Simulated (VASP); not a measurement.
# CdPt (P4/mmm) in VASP: a series of runs

Runs on CdPt. Level: r2SCAN. Tasks: single point.

Program: VASP 6.6.1. These are calculated values, not measurements. Logs are shortened: lines on timing, memory, paths and dates and some standing lists are left out, and cuts for length are marked.

## Step 1: The cell of the first run

The structure is tetragonal, space group P4/mmm (No. 123). The conventional cell has a = 2.925 Å, b = 2.925 Å, c = 3.768 Å, α = 90.00°, β = 90.00°, γ = 90.00°. Cd (site symmetry 4/mmm) has 8 Pt at 2.80 Å and 6 Cd at 2.92 to 3.77 Å within 3.8 Å. Within 3.8 Å of Pt (site symmetry 4/mmm) lie 8 Cd at 2.80 Å and 6 Pt at 2.92 to 3.77 Å.

## Step 2: Single point, r2SCAN

File POSCAR:

```
CdPt
1.0
    2.9245112258      0.0000000000      0.0000000000
    0.0000000000      2.9245112258      0.0000000000
    0.0000000000      0.0000000000      3.7675400922
Cd Pt
1 1
Direct
    0.0000000000      0.0000000000      0.0000000000
    0.5000000000      0.5000000000      0.5000000000
```

File INCAR.step1:

```
  PREC = Accurate
  ENCUT = 700
  ISMEAR = -1
  SIGMA = 0.1
  LREAL = False
  LASPH = True
  NELM = 120
  NBANDS = 26
  GGA = PE
  ALGO = Normal
  EDIFF = 1E-5
  LWAVE = True
  LCHARG = False
  GGA_COMPAT = False
```

File INCAR.step2:

```
  PREC = Accurate
  ENCUT = 700
  EDIFF = 1E-6
  ISMEAR = -1
  SIGMA = 0.1
  LREAL = False
  LASPH = True
  NELM = 120
  ALGO = Normal
  ISIF = 2
  LWAVE = False
  LCHARG = True
  METAGGA = R2SCAN
  LMIXTAU = True
  LELF = True
  LVHAR = True
  NBANDS = 26
  ISTART = 1
  GGA_COMPAT = False
```

File KPOINTS:

```
Automatic mesh
0
Gamma
  8 8 6
```

Potentials or basis: VASP PAW PBE potentials, release 64 (Cd_sv_GW, Pt_sv_GW).

The run is started by

```bash
cat potpaw_PBE.64/Cd_sv_GW/POTCAR potpaw_PBE.64/Pt_sv_GW/POTCAR > POTCAR
cp INCAR.step1 INCAR
mpirun -np 1 vasp_std > vasp.out
cp INCAR.step2 INCAR
mpirun -np 1 vasp_std > vasp.out
```

OUTCAR:

```text
PREC = Accurate
   ENCUT = 700
   EDIFF = 1E-6
   ISMEAR = -1
   LREAL = False
   LASPH = True
   NELM = 120
   ISIF = 2
   METAGGA = R2SCAN
   ISTART = 1

 ion  position               nearest neighbor table
   1  0.000  0.000  0.000-   2 2.80   2 2.80   2 2.80   2 2.80   2 2.80   2 2.80   2 2.80   2 2.80

   2  0.500  0.500  0.500-   1 2.80   1 2.80   1 2.80   1 2.80   1 2.80   1 2.80   1 2.80   1 2.80

  LATTYP: Found a simple tetragonal cell.
 ALAT       =     2.9245112258
 C/A-ratio  =     1.2882631665

  Lattice vectors:

 A1 = (   2.9245112258,   0.0000000000,   0.0000000000)
 A2 = (   0.0000000000,   2.9245112258,   0.0000000000)
 A3 = (   0.0000000000,   0.0000000000,   3.7675400922)

Analysis of symmetry for initial positions (statically):
=====================================================================
 Subroutine PRICEL returns:
 Original cell was already a primitive cell.

 Routine SETGRP: Setting up the symmetry group for a
 simple tetragonal supercell.

 Subroutine GETGRP returns: Found 16 space group operations
 (whereof 16 operations were pure point group operations)
 out of a pool of 16 trial point group operations.

The static configuration has the point symmetry D_4h.

Analysis of symmetry for dynamics (positions and initial velocities):
=====================================================================
 Subroutine PRICEL returns:
 Original cell was already a primitive cell.

 Routine SETGRP: Setting up the symmetry group for a
 simple tetragonal supercell.

 Subroutine GETGRP returns: Found 16 space group operations
 (whereof 16 operations were pure point group operations)
 out of a pool of 16 trial point group operations.

The dynamic configuration has the point symmetry D_4h.

 Subroutine INISYM returns: Found 16 space group operations
 (whereof 16 operations are pure point group operations),
 and found     1 'primitive' translations

----------------------------------------------------------------------------------------

                                     Primitive cell

  volume of cell :      32.2229

  direct lattice vectors                    reciprocal lattice vectors
     2.924511226  0.000000000  0.000000000     0.341937480  0.000000000  0.000000000
     0.000000000  2.924511226  0.000000000     0.000000000  0.341937480  0.000000000
     0.000000000  0.000000000  3.767540092     0.000000000  0.000000000  0.265425178

  length of vectors
     2.924511226  2.924511226  3.767540092     0.341937480  0.341937480  0.265425178

  position of ions in fractional coordinates (direct lattice)
     0.000000000  0.000000000  0.000000000
     0.500000000  0.500000000  0.500000000

  ion indices of the primitive-cell ions
   primitive index   ion index
                 1           1
                 2           2

----------------------------------------------------------------------------------------

 KPOINTS: Automatic mesh

Automatic generation of k-mesh.
 Grid dimensions read from file:
 generate k-points for:    8    8    6

 Generating k-lattice:

  Cartesian coordinates                     Fractional coordinates (reciprocal lattice)
     0.042742185  0.000000000  0.000000000     0.125000000  0.000000000  0.000000000
     0.000000000  0.042742185  0.000000000     0.000000000  0.125000000  0.000000000
     0.000000000  0.000000000  0.044237530     0.000000000  0.000000000  0.166666667

  Length of vectors
     0.042742185  0.042742185  0.044237530

  Shift w.r.t. Gamma in fractional coordinates (k-lattice)
     0.000000000  0.000000000  0.000000000

 Subroutine IBZKPT returns following result:
 ===========================================

 Found     60 irreducible k-points:

 Following reciprocal coordinates:
            Coordinates               Weight
  0.000000  0.000000  0.000000      1.000000
  0.125000  0.000000  0.000000      4.000000
  0.250000  0.000000  0.000000      4.000000
  0.375000  0.000000  0.000000      4.000000
  0.500000  0.000000  0.000000      2.000000
  0.125000  0.125000  0.000000      4.000000
[... 16 lines left out ...]
  0.375000  0.125000  0.166667     16.000000
  0.500000  0.125000  0.166667      8.000000
 [... further k-points ...]
   k-points           NKPTS =     60   k-points in BZ     NKDIM =     60   number of bands    NBANDS=     26
   number of dos      NEDOS =    301   number of ions     NIONS =      2
   total plane-waves  NPLWV =  28224
   dimension x,y,z NGX =    28 NGY =   28 NGZ =   36
   dimension x,y,z NGXF=    56 NGYF=   56 NGZF=   72
   ions per type =               1   1
   NGX,Y,Z   is equivalent  to a cutoff of  15.92, 15.92, 15.89 a.u.
   NGXF,Y,Z  is equivalent  to a cutoff of  31.83, 31.83, 31.77 a.u.
 SYSTEM =  unknown system
   PREC   = accura    normal or accurate (medium, high low for compatibility)
   ISTART =      1    job   : 0-new  1-cont  2-samecut
   ICHARG =      0    charge: 1-file 2-atom 10-const
   ISPIN  =      1    spin polarized calculation?
   LNONCOLLINEAR =      F non collinear calculations
   LSORBIT =      F    spin-orbit coupling
   LASPH  =      T    aspherical Exc in radial PAW
   ENCUT  =  700.0 eV  51.45 Ry    7.17 a.u.   6.31  6.31  8.13*2*pi/ulx,y,z
   NELM   =    120;   NELMIN=  2; NELMDL=  0     # of ELM steps
   EDIFF  = 0.1E-05   stopping-criterion for ELM
   LREAL  =      F    real-space projection
   EDIFFG = 0.1E-04   stopping-criterion for IOM
   NSW    =      0    number of steps for IOM
   IBRION =     -1    ionic relax: 0-MD 1-quasi-New 2-CG
   NFREE  =      0    steps in history (QN), initial steepest desc. (CG)
   ISIF   =      2    stress and relaxation
   ISYM   =      2    0-nonsym 1-usesym 2-fastsym
   POTIM  = 0.5000    time-step for ionic-motion
   TEBEG  =    0.0;   TEEND  =   0.0 temperature during run
   PSTRESS=    0.0 pullay stress
   NELECT =      38.0000    total number of electrons
   NUPDOWN=      -1.0000    fix difference up-down
   EMIN   =  10.00;   EMAX   =-10.00  energy-range for DOS
   EFERMI =   0.00;   METHOD = LEGACY
   ISMEAR =    -1;   SIGMA  =   0.10  broadening in eV -4-tet -1-fermi 0-gaus
   EFERMI_NEDOS =   21; number of points for ismear=-14 and -15
   IALGO  =     38    algorithm
   IMIX   =      4    mixing-type and parameters
     AMIX     =   0.40;   BMIX     =  1.00
     AMIX_MAG =   1.60;   BMIX_MAG =  1.00
  volume/ion in A,a.u.               =      16.11       108.73
  Fermi-wavevector in a.u.,A,eV,Ry     =   1.729609  3.268487 40.702460  2.991546
  Thomas-Fermi vector in A             =   2.804322
   LORBIT       =      0    0 simple, 1 ext, 2 COOP (PROOUT), +10 PAW based schemes
   METAGGA = R2SCAN    functional components
   LHFCALC =     F    Hartree Fock is set to
   AEXX    =    0.0000 exact exchange contribution
   IVDW    =     0    specifies the selected vdW correction
   LEPSILON=     F    determine dielectric tensor
   LRPA    =     F    only Hartree local field effects (RPA)
 non-spin polarized calculation
  energy-cutoff  :      700.00
  volume of cell :       32.22
 maximum number of plane-waves:      1382
 NGX is ok and might be reduce to    28
   NGX = 13   NGY = 13   NGZ = 17

 number of electron      38.0000003 magnetization

 Free energy of the ion-electron system (eV)
  ---------------------------------------------------
  ext. energy  EPLUGINS =         0.00000000
  ---------------------------------------------------
  free energy    TOTEN  =       -72.30726697 eV

  energy without entropy =      -72.29110803  energy(sigma->0) =      -72.29918750

 E-fermi :   9.3069     XC(G=0): -14.3287

 val. band max:        9.2642962812   @ k =   0.2500   0.0000   0.3333
 cond. band min:       9.3306988789   @ k =   0.5000   0.5000   0.0000
 fundamental gap:      0.0664025977
 Fermi energy:         9.3068735742

 k-point     1 :       0.0000    0.0000    0.0000
  band No.  band energies     occupation
      1     -96.3019      2.00000
      2     -90.9337      2.00000
      3     -56.4468      2.00000
      4     -56.4468      2.00000
      5     -56.4086      2.00000
      6     -44.5836      2.00000
[... 18 lines left out ...]
     25      26.1242      0.00000
     26      26.3536      0.00000

 k-point     2 :       0.1250    0.0000    0.0000
  band No.  band energies     occupation
      1     -96.3014      2.00000
      2     -90.9329      2.00000
      3     -56.4538      2.00000
      4     -56.4463      2.00000
      5     -56.4079      2.00000
      6     -44.5818      2.00000
[... 18 lines left out ...]
     25      25.5840      0.00000
     26      27.5718      0.00000

 k-point     3 :       0.2500    0.0000    0.0000
  band No.  band energies     occupation
      1     -96.3004      2.00000
      2     -90.9309      2.00000
      3     -56.4706      2.00000
      4     -56.4449      2.00000
      5     -56.4063      2.00000
      6     -44.5775      2.00000
[... 18 lines left out ...]
     25      25.0821      0.00000
     26      26.7985      0.00000

 k-point     4 :       0.3750    0.0000    0.0000
  band No.  band energies     occupation
      1     -96.2993      2.00000
      2     -90.9288      2.00000
      3     -56.4873      2.00000
      4     -56.4436      2.00000
      5     -56.4046      2.00000
      6     -44.6203      2.00000
[... 18 lines left out ...]
     25      23.4663      0.00000
     26      25.9063      0.00000

 k-point     5 :       0.5000    0.0000    0.0000
  band No.  band energies     occupation
      1     -96.2989      2.00000
      2     -90.9280      2.00000
      3     -56.4943      2.00000
      4     -56.4431      2.00000
      5     -56.4040      2.00000
      6     -44.6427      2.00000
[... 18 lines left out ...]
     25      25.2017      0.00000
     26      26.1020      0.00000

 k-point     6 :       0.1250    0.1250    0.0000
  band No.  band energies     occupation
      1     -96.3010      2.00000
      2     -90.9320      2.00000
      3     -56.4533      2.00000
      4     -56.4532      2.00000
      5     -56.4073      2.00000
      6     -44.5800      2.00000
[... 427 lines left out ...]
 k-point    21 :       0.1250    0.1250    0.1667
  band No.  band energies     occupation
      1     -96.3010      2.00000
      2     -90.9320      2.00000
      3     -56.4533      2.00000
      4     -56.4532      2.00000
      5     -56.4075      2.00000
      6     -44.5819      2.00000
[... 18 lines left out ...]
     25      25.1704      0.00000
     26      27.6555      0.00000

 k-point    22 :       0.2500    0.1250    0.1667
  band No.  band energies     occupation
      1     -96.2999      2.00000
      2     -90.9300      2.00000
      3     -56.4700      2.00000
      4     -56.4519      2.00000
      5     -56.4060      2.00000
      6     -44.5772      2.00000
[... 18 lines left out ...]
     25      25.5699      0.00000
     26      27.2966      0.00000

 k-point    23 :       0.3750    0.1250    0.1667
  band No.  band energies     occupation
      1     -96.2989      2.00000
      2     -90.9279      2.00000
      3     -56.4868      2.00000
      4     -56.4505      2.00000
      5     -56.4045      2.00000
      6     -44.6176      2.00000
[... 18 lines left out ...]
     25      24.8385      0.00000
     26      25.9301      0.00000

 k-point    24 :       0.5000    0.1250    0.1667
  band No.  band energies     occupation
      1     -96.2985      2.00000
      2     -90.9271      2.00000
      3     -56.4938      2.00000
      4     -56.4500      2.00000
      5     -56.4038      2.00000
      6     -44.6399      2.00000
[... 18 lines left out ...]
     25      23.6741      0.00000
     26      24.4148      0.00000

 [... further k-points ...]

------------------------ aborting loop because EDIFF is reached ----------------------------------------

  FORCE on cell =-STRESS in cart. coord.  units (eV):
  Direction    XX          YY          ZZ          XY          YZ          ZX
  --------------------------------------------------------------------------------------
  -------------------------------------------------------------------------------------
  Total        1.9221299      1.9221299      2.0613187      0.0000000     -0.0000000      0.0000000
  in kB       95.5715979     95.5715979    102.4923034      0.0000000     -0.0000000      0.0000000
  external PRESSURE =      97.8784997 kB  Pullay stress =       0.0000000 kB

 VOLUME and BASIS-vectors are now :
 -----------------------------------------------------------------------------
  energy-cutoff  :      700.00
  volume of cell :       32.22
      direct lattice vectors                 reciprocal lattice vectors
     2.924511226  0.000000000  0.000000000     0.341937480  0.000000000  0.000000000
     0.000000000  2.924511226  0.000000000     0.000000000  0.341937480  0.000000000
     0.000000000  0.000000000  3.767540092     0.000000000  0.000000000  0.265425178

 POSITION                                       TOTAL-FORCE (eV/Angst)
 -----------------------------------------------------------------------------------
      0.00000      0.00000      0.00000         0.000000      0.000000      0.000000
      1.46226      1.46226      1.88377         0.000000      0.000000      0.000000
 -----------------------------------------------------------------------------------
    total drift:                                0.000000      0.000000      0.000000

  FREE ENERGIE OF THE ION-ELECTRON SYSTEM (eV)
  ---------------------------------------------------
  free  energy   TOTEN  =       -72.3072669724 eV

  energy  without entropy=      -72.2911080304  energy(sigma->0) =      -72.29918750
```

Wall time 6.1 min (1 thread of AMD EPYC 7R43 (Zen 3), shared host); peak memory 0.21 GiB.

Results:

```
Free energy            : -72.3073 eV
Pressure               : 9.8 GPa
Band gap on the k mesh : zero (bands 19 and 20 overlap by 6.27 eV)
```

Caveat: the cell stands under pressure; the PAW data sets were made with another functional, which shifts forces and pressure a little; spin-orbit coupling is left out, which moves the levels of the heavy elements.

## Step 3: Single point, r2SCAN

This run uses another cell than the first one, of 16.45 Å³/atom.

File POSCAR:

```
CdPt
1.0
    2.9451070538      0.0000000000      0.0000000000
    0.0000000000      2.9451070538      0.0000000000
    0.0000000000      0.0000000000      3.7940729388
Cd Pt
1 1
Direct
    0.0000000000      0.0000000000      0.0000000000
    0.5000000000      0.5000000000      0.5000000000
```

File INCAR.step1:

```
SYSTEM = CdPt
PREC = Accurate
ENCUT = 700
ISMEAR = -1
SIGMA = 0.1
LREAL = .FALSE.
LASPH = .TRUE.
NELM = 120
NBANDS = 26
GGA = PE
ALGO = Normal
EDIFF = 1E-5
LWAVE = .TRUE.
LCHARG = .FALSE.
GGA_COMPAT = .FALSE.
```

File INCAR.step2:

```
SYSTEM = CdPt
PREC = Accurate
ENCUT = 700
EDIFF = 1E-6
ISMEAR = -1
SIGMA = 0.1
LREAL = .FALSE.
LASPH = .TRUE.
NELM = 120
ALGO = Normal
ISIF = 2
LWAVE = .FALSE.
LCHARG = .FALSE.
METAGGA = R2SCAN
LMIXTAU = .TRUE.
NBANDS = 26
ISTART = 1
GGA_COMPAT = .FALSE.
```

File KPOINTS:

```
regular mesh
0
G
  8 8 6
  0 0 0
```

Potentials or basis: VASP PAW PBE potentials, release 64 (Cd_sv_GW, Pt_sv_GW).

The run is started by

```bash
cat potpaw_PBE.64/Cd_sv_GW/POTCAR potpaw_PBE.64/Pt_sv_GW/POTCAR > POTCAR
cp INCAR.step1 INCAR
mpirun -np 1 vasp_std > vasp.out
cp INCAR.step2 INCAR
mpirun -np 1 vasp_std > vasp.out
```

OUTCAR:

```text
SYSTEM = CdPt
   PREC = Accurate
   ENCUT = 700
   EDIFF = 1E-6
   ISMEAR = -1
   LREAL = .FALSE.
   LASPH = .TRUE.
   NELM = 120
   ISIF = 2
   METAGGA = R2SCAN
   ISTART = 1

 ion  position               nearest neighbor table
   1  0.000  0.000  0.000-   2 2.82   2 2.82   2 2.82   2 2.82   2 2.82   2 2.82   2 2.82   2 2.82

   2  0.500  0.500  0.500-   1 2.82   1 2.82   1 2.82   1 2.82   1 2.82   1 2.82   1 2.82   1 2.82

  LATTYP: Found a simple tetragonal cell.
 ALAT       =     2.9451070538
[... 887 lines left out ...]
------------------------ aborting loop because EDIFF is reached ----------------------------------------

  FORCE on cell =-STRESS in cart. coord.  units (eV):
  Direction    XX          YY          ZZ          XY          YZ          ZX
  --------------------------------------------------------------------------------------
  -------------------------------------------------------------------------------------
  Total        1.1170306      1.1170306      1.2339699      0.0000000     -0.0000000      0.0000000
  in kB       54.3835814     54.3835814     60.0768709      0.0000000     -0.0000000      0.0000000
  external PRESSURE =      56.2813445 kB  Pullay stress =       0.0000000 kB

 VOLUME and BASIS-vectors are now :
 -----------------------------------------------------------------------------
  energy-cutoff  :      700.00
  volume of cell :       32.91
      direct lattice vectors                 reciprocal lattice vectors
     2.945107054  0.000000000  0.000000000     0.339546231  0.000000000  0.000000000
     0.000000000  2.945107054  0.000000000     0.000000000  0.339546231  0.000000000
     0.000000000  0.000000000  3.794072939     0.000000000  0.000000000  0.263568997

 POSITION                                       TOTAL-FORCE (eV/Angst)
 -----------------------------------------------------------------------------------
      0.00000      0.00000      0.00000         0.000000      0.000000      0.000000
      1.47255      1.47255      1.89704         0.000000      0.000000      0.000000
 -----------------------------------------------------------------------------------
    total drift:                                0.000000      0.000000      0.000000

  FREE ENERGIE OF THE ION-ELECTRON SYSTEM (eV)
  ---------------------------------------------------
  free  energy   TOTEN  =       -72.3409805765 eV

  energy  without entropy=      -72.3243302580  energy(sigma->0) =      -72.33265542
```

OSZICAR.step1:

```text
N       E                     dE             d eps       ncg     rms          rms(c)
DAV:   1     0.933020281374E+03    0.93302E+03   -0.27585E+04  3160   0.257E+03
DAV:   2     0.715141983636E+02   -0.86151E+03   -0.82734E+03  3216   0.840E+02
DAV:   3    -0.613450023810E+01   -0.77649E+02   -0.75405E+02  4780   0.297E+02
DAV:   4    -0.848018422892E+01   -0.23457E+01   -0.23131E+01  4488   0.533E+01
DAV:   5    -0.852606425536E+01   -0.45880E-01   -0.45873E-01  4358   0.743E+00    0.708E+01
DAV:   6    -0.752980855213E+01    0.99626E+00   -0.47723E+00  4228   0.155E+01    0.339E+01
DAV:   7    -0.751454314872E+01    0.15265E-01   -0.82725E-01  4602   0.176E+01    0.151E+01
DAV:   8    -0.746897232339E+01    0.45571E-01   -0.19692E-01  4480   0.781E+00    0.104E+00
DAV:   9    -0.746866617212E+01    0.30615E-03   -0.10539E-02  4328   0.174E+00    0.558E-01
DAV:  10    -0.746864313164E+01    0.23040E-04   -0.21711E-04  3804   0.166E-01    0.510E-01
DAV:  11    -0.746843956807E+01    0.20356E-03   -0.45198E-04  4128   0.411E-01    0.205E-01
DAV:  12    -0.746843860939E+01    0.95868E-06   -0.16081E-05  2638   0.807E-02
   1 F= -.74684386E+01 E0= -.74600622E+01  d E =-.167528E-01
```

Wall time 2.6 min (1 thread of AMD EPYC 9R45 (Zen 5), shared host); peak memory 0.22 GiB.

What came out:

```
Free energy            : -72.3410 eV
Pressure               : 5.6 GPa
Band gap on the k mesh : zero (bands 19 and 20 overlap by 6.12 eV)
```

Stress tensor (GPa, compression positive):
```
5.44 0.00 0.00
0.00 5.44 0.00
0.00 0.00 6.01
```

Caveat: the cell stands under pressure; the PAW data sets were made with another functional, which shifts forces and pressure a little; spin-orbit coupling is left out, which moves the levels of the heavy elements.

The gap in the log of VASP goes by the Fermi energy; the results here count the filled bands.